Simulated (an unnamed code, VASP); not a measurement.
CeC in VASP and in the unnamed code

The input INCAR:

```
PREC = Accurate
ENCUT = 520
EDIFF = 1E-6
ISMEAR = -1
SIGMA = 0.03
LREAL = False
LASPH = True
NELM = 100
ALGO = Normal
ISIF = 2
LWAVE = False
LCHARG = True
GGA = PS
LELF = True
LVHAR = True
NBANDS = 15
```

KPOINTS

```
regular mesh
0
Gamma
  12 12 12
```

Contents of POSCAR:

```
CeC
1.0
    0.0000000000      2.5960690000      2.5960690000
    2.5960690000      0.0000000000      2.5960690000
    2.5960690000      2.5960690000      0.0000000000
Ce C
1 1
Direct
    0.0000000000      0.0000000000      0.0000000000
    0.5000000000      0.5000000000      0.5000000000
```

Input for the unnamed code:

```yaml
crystal:
  lattice:
    - [0.0, 2.596069, 2.596069]
    - [2.596069, 0.0, 2.596069]
    - [2.596069, 2.596069, 0.0]
  atoms:
    - { symbol: Ce, position: [0.0, 0.0, 0.0] }
    - { symbol: C, position: [0.5, 0.5, 0.5] }
kpoints:
  mp_grid: { grid: [12, 12, 12] }
  band_path:
    path:
      - [0.0, 0.0, 0.0]
      - [0.5, 0.0, 0.5]
      - [0.625, 0.25, 0.625]
      - [0.375, 0.375, 0.75]
      - [0.0, 0.0, 0.0]
      - [0.5, 0.5, 0.5]
      - [0.5, 0.25, 0.75]
      - [0.5, 0.0, 0.5]
    npoints: 8
scf:
  occupations: { method: fermi_dirac, width: 0.03 }
hamiltonian:
  xc: pbesol
  pseudopotentials: { kind: all_electron, lapw: { basis_error: 0.00025 } }
output:
  forces: true
  stress: true
  eigenvalues: true
  populations: true
  dos: { projected: true, de: 0.2, e_range: [-14, 8] }
```

The cell comes from a database or a generator and needn't be the stable form of this composition.

Alike in both runs: task single point; functional PBEsol; k mesh 12 × 12 × 12; occupations fermi-dirac, width 0.03 eV; no spin polarisation.

|  | VASP | unnamed code |
| --- | --- | --- |
| version | VASP 6.6.1 | unnamed code |
| potentials or method | VASP PAW PBE potentials, release 64 (Ce, C) | all-electron LAPW, scalar-relativistic |
| plane-wave cutoff (eV) | 520 | see its input |

```csv
,VASP,unnamed code,unnamed code less VASP
pressure (GPa),-4.5,-4.5,+0.03
```

The unnamed code ran all-electron here, so the differences hold the error of VASP's frozen core and of both bases.

Caveats: the PAW data sets were made with another functional, which shifts forces and pressure a little (VASP); without U or exact exchange the f levels are misplaced, which can close gaps and shift moments and volumes. The runs have no spin-orbit coupling, so splittings on Ce are missing. Spin polarisation is off, so any magnetic state and its effect on volume and gap are missing.
